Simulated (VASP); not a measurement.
# LaSi2Ir2: input slips in a relaxation and what they do, part 2 of 2

Some relaxations of LaSi2Ir2 get a fault in the input on purpose. Which of them show, and how? The starting structure is a computed structure from the Materials Project. The first relaxation on each setting starts from this cell expanded by 3 % in volume.

VASP 6.6.1.

Results so far: reference 17.26 Å³ an atom; a leftover external pressure of 100 kbar 16.35 Å³ an atom; a loose energy criterion for the relaxation 17.39 Å³ an atom.

**5. Relaxation with too few electronic steps**

Level of this step: PBEsol; plane waves and PAW (Ir, La, Si) (VASP).

A slip made on purpose: too few electronic steps. Against step 2 the input has NELM = 4 (also changed: NSW).

File INCAR:

```
SYSTEM = LaSi2Ir2
PREC = Accurate
ENCUT = 450
EDIFF = 1E-06
NELM = 4
ISMEAR = 1
SIGMA = 0.15
LREAL = .FALSE.
ALGO = Normal
GGA = PS
NBANDS = 24
LASPH = .TRUE.
LORBIT = 11
LWAVE = .FALSE.
LCHARG = .FALSE.
KPAR = 8
IBRION = 2
NSW = 30
ISIF = 3
EDIFFG = -0.006
```

File POSCAR:

```
LaSi2Ir2
1.0
    0.0000000000     -4.1707512642      0.0000000000
   -4.1707512642      0.0000000000      0.0000000000
    2.0853756321     -2.0853756321     -5.2248381116
Ir La Si
2 1 2
Direct
    0.7500000000      0.7500000000      0.5000000000
    0.2500000000      0.2500000000      0.5000000000
    0.0000000000      0.0000000000      0.0000000000
    0.3709646800      0.6290353200      0.2580706400
    0.6290353200      0.3709646800      0.7419293600
```

File KPOINTS:

```
Automatic mesh
0
Gamma
8 8 8
0 0 0
```

The projector-augmented-wave data sets are Ir, La and Si (PBE family, release 64).

Command:

```console
> mpirun -np 8 vasp_std
```

The log of the run:

```text
[... set-up lines as in an earlier step ...]
 entering main loop
       N       E                     dE             d eps       ncg     rms          rms(c)
[... 4 cycles as in an earlier step ...]
 -----------------------------------------------------------------------------
|                                                                             |
|           W    W    AA    RRRRR   N    N  II  N    N   GGGG   !!!           |
|           W    W   A  A   R    R  NN   N  II  NN   N  G    G  !!!           |
|           W    W  A    A  R    R  N N  N  II  N N  N  G       !!!           |
|           W WW W  AAAAAA  RRRRR   N  N N  II  N  N N  G  GGG   !            |
|           WW  WW  A    A  R   R   N   NN  II  N   NN  G    G                |
|           W    W  A    A  R    R  N    N  II  N    N   GGGG   !!!           |
|                                                                             |
|     The electronic self-consistency was not achieved in the given           |
|     number of steps (NELM). The forces and other quantities evaluated       |
[...]
[... from here on, the cycles between the ionic steps are left out ...]
   2 F= 0.26218854E+03 E0= 0.26218953E+03  d E =0.306059E+03
[...]
|     The electronic self-consistency was not achieved in the given           |
   3 F= -.42665316E+02 E0= -.42665513E+02  d E =0.120515E+01
   4 F= -.41785875E+02 E0= -.41785353E+02  d E =0.208460E+01
   5 F= -.41610783E+02 E0= -.41610126E+02  d E =0.175092E+00
   6 F= -.41858444E+02 E0= -.41858201E+02  d E =-.725690E-01
   7 F= -.41871732E+02 E0= -.41871445E+02  d E =-.858574E-01
   8 F= -.41871800E+02 E0= -.41871487E+02  d E =-.859252E-01
   9 F= -.41881414E+02 E0= -.41881201E+02  d E =-.961378E-02
  10 F= -.41882034E+02 E0= -.41881854E+02  d E =-.102338E-01
  11 F= -.41882137E+02 E0= -.41881878E+02  d E =-.103110E-03
  12 F= -.41882486E+02 E0= -.41882269E+02  d E =-.452615E-03
  13 F= -.41882488E+02 E0= -.41882272E+02  d E =-.454771E-03
  14 F= -.41882815E+02 E0= -.41882542E+02  d E =-.326422E-03
  15 F= -.41882918E+02 E0= -.41882585E+02  d E =-.429178E-03
  16 F= -.41882919E+02 E0= -.41882587E+02  d E =-.430115E-03
  17 F= -.41882895E+02 E0= -.41882592E+02  d E =-.406723E-03
  18 F= -.41882918E+02 E0= -.41882593E+02  d E =-.429877E-03
  19 F= -.41882919E+02 E0= -.41882591E+02  d E =-.430349E-03
[...]
reached required accuracy - stopping structural energy minimisation
```

It took 2 min on 8 MPI ranks of Intel Xeon Platinum 8488C (Sapphire Rapids), shared host; peak memory 2.6 GiB; 15 min of CPU time.

Parts of OUTCAR (step 5):

```text
  Total       -0.0260360     -0.0260360     -0.0220635      0.0000000      0.0000000      0.0000000
  in kB       -0.4833526     -0.4833526     -0.4096045      0.0000000      0.0000000      0.0000000
  external PRESSURE =      -0.4587699 kB  Pullay stress =       0.0000000 kB

 POSITION                                       TOTAL-FORCE (eV/Angst)
 -----------------------------------------------------------------------------------
     -2.05055     -4.10109     -2.56561         0.000000     -0.000000     -0.000000
      0.00000     -2.05055     -2.56561        -0.000000      0.000000      0.000000
     -0.00000     -0.00000     -0.00000        -0.000000      0.000000      0.000000
     -2.05055     -2.05055     -1.29919        -0.000000      0.000000     -0.002073
      0.00000     -4.10109     -3.83203         0.000000     -0.000000      0.002073
 -----------------------------------------------------------------------------------
    total drift:                               -0.000000     -0.000000     -0.000000

  FREE ENERGIE OF THE ION-ELECTRON SYSTEM (eV)
  ---------------------------------------------------
  free  energy   TOTEN  =       -41.8829187881 eV

  energy  without entropy=      -41.8819339467  energy(sigma->0) =      -41.88259051

[... 2 parts as in an earlier step ...]

[... 2 further parts left out ...]
[key lines of the parts left out:]
E-fermi :   9.8786
```

With too few electronic steps the cell ends at 17.260 Å³ an atom, +0.03 % from the reference.

**6. Relaxation with an ionic step far too long**

A slip made on purpose: an ionic step far too long. Against step 2 the input has IBRION = 1 and POTIM = 2 (also changed: NELM and NSW).

Edit INCAR of step 5 so:

```diff
@@ -4,3 +4,3 @@
 EDIFF = 1E-06
-NELM = 4
+NELM = 60
 ISMEAR = 1
@@ -16,3 +16,3 @@
 KPAR = 8
-IBRION = 2
+IBRION = 1
 NSW = 30
@@ -20 +20,2 @@
 EDIFFG = -0.006
+POTIM = 2
```

POSCAR is that of step 5.

KPOINTS is that of step 5.

Command:

```console
> mpirun -np 8 vasp_std
```

The log of the run:

```text
[... set-up lines as in an earlier step ...]
 entering main loop
       N       E                     dE             d eps       ncg     rms          rms(c)
[... 16 cycles as in an earlier step ...]
   1 F= -.41766285E+02 E0= -.41766043E+02  d E =-.417663E+02
[... from here on, the cycles between the ionic steps are left out ...]
   2 F= -.18389592E+02 E0= -.18389151E+02  d E =0.233767E+02
   3 F= -.41562734E+02 E0= -.41562535E+02  d E =-.231731E+02
   5 F= -.41832986E+02 E0= -.41832556E+02  d E =-.820504E+00
   7 F= -.41856261E+02 E0= -.41856264E+02  d E =-.114701E+01
   9 F= -.41877699E+02 E0= -.41877149E+02  d E =-.246767E+00
  11 F= -.41877901E+02 E0= -.41877688E+02  d E =-.250059E-01
  13 F= -.41879887E+02 E0= -.41879412E+02  d E =-.478528E-01
  15 F= -.41879947E+02 E0= -.41879723E+02  d E =-.214891E-01
  17 F= -.41881267E+02 E0= -.41880830E+02  d E =-.249384E-01
  19 F= -.41881341E+02 E0= -.41881096E+02  d E =-.155270E-01
  21 F= -.41882089E+02 E0= -.41881683E+02  d E =-.125770E-01
  23 F= -.41882161E+02 E0= -.41881891E+02  d E =-.860873E-02
  25 F= -.41882531E+02 E0= -.41882150E+02  d E =-.609099E-02
  27 F= -.41882573E+02 E0= -.41882285E+02  d E =-.367474E-02
  29 F= -.41882747E+02 E0= -.41882384E+02  d E =-.286409E-02
  30 F= -.41881298E+02 E0= -.41881061E+02  d E =0.144900E-02
 BRION: g(F)=  0.319E-02 g(S)=  0.361E-01 retain N=  2 mean eig= 0.33
 eig:   0.041  0.620
```

It took 6.1 min on 8 MPI ranks; peak memory 2.6 GiB.

From OUTCAR (step 6):

```text
  Total        0.6164138      0.6164138      0.4179118      0.0000000      0.0000000      0.0000000
  in kB       11.4983220     11.4983220      7.7955495      0.0000000      0.0000000      0.0000000
  external PRESSURE =      10.2640645 kB  Pullay stress =       0.0000000 kB

 POSITION                                       TOTAL-FORCE (eV/Angst)
 -----------------------------------------------------------------------------------
     -2.04593     -4.09185     -2.56495        -0.000000      0.000000      0.000000
     -0.00000     -2.04593     -2.56495        -0.000000     -0.000000      0.000000
     -0.00000     -0.00000     -0.00000         0.000000      0.000000      0.000000
     -2.04593     -2.04593     -1.30191         0.000000      0.000000      0.090969
     -0.00000     -4.09185     -3.82798        -0.000000      0.000000     -0.090969
 -----------------------------------------------------------------------------------
    total drift:                               -0.000000     -0.000000     -0.000000

  FREE ENERGIE OF THE ION-ELECTRON SYSTEM (eV)
  ---------------------------------------------------
  free  energy   TOTEN  =       -41.8812980870 eV

  energy  without entropy=      -41.8805870032  energy(sigma->0) =      -41.88106106

[... 1 part as in an earlier step ...]

[... 2 further parts left out ...]
[key lines of the parts left out:]
E-fermi :   9.9435
```

The relaxation used up its 30 ionic steps (NSW) before forces and stress met EDIFFG.

**7. The runs compared**

| run | ended | volume (Å³/atom) | change (%) | pressure left (GPa) | core minutes |
| --- | --- | --- | --- | --- | --- |
| reference | converged | 17.256 | - | -0.01 | 20.9 |
| a leftover external pressure of 100 kbar | converged | 16.353 | -5.24 | 10.03 | 19.5 |
| a loose energy criterion for the relaxation | converged | 17.391 | 0.78 | -0.3 | 7.33 |
| too few electronic steps | converged | 17.26 | 0.03 | -0.05 | 15.9 |
| an ionic step far too long | not converged | - | - | - | 49.1 |

Core minutes are wall time times ranks, summed over the relaxations behind a row (those for a bulk modulus apart), on shared hosts.

**8. What came out**

```yaml
volume_of_the_reference: 17.26 Å³/atom
volume_against_the_reference_a_leftover_external_pressure_of_100_kbar: -5.24 %
volume_against_the_reference_a_loose_energy_criterion_for_the_relaxation: +0.78 %
volume_against_the_reference_too_few_electronic_steps: +0.03 %
run_with_an_ionic_step_far_too_long: not converged
```

In words: The run with an ionic step far too long didn't converge. Finished, but with signs in the output that stand out against the reference: a leftover external pressure of 100 kbar, with the volume changed by -5.2 % (signs: the Pulay stress that OUTCAR prints, which here is the typed pressure and an energy that rises by up to 0.6 eV an atom on the way); a loose energy criterion for the relaxation, with the volume changed by +0.8 %, a by +0.1 % and c by +0.6 % (signs: a stress of up to 0.4 GPa and forces of up to 0.35 eV/Å); too few electronic steps, with the volume changed by less than 0.1 % (signs: warnings that the electronic loop ran out of cycles, -70.6 GPa at the first ionic step (of the first relaxations, not shown; reference: -8.0 GPa) and an energy that rises by up to 61.2 eV an atom on the way). The reference was restarted once and the runs with a slip weren't, so their cells may not have settled fully. Further runs on this material are not shown.

[Lines on the potential files, build, host, timing and source positions are cut from VASP's logs without a mark.]

[Logs are printed without paths, hosts, clocks, repeated set-up lines and the standing remarks that a program may print on its own settings, such as how far it seeks lower states.]

[Hosts, paths, dates, database ids (printed as entryN), source tags and the programs' standing remarks are cut or masked in the printed files.]
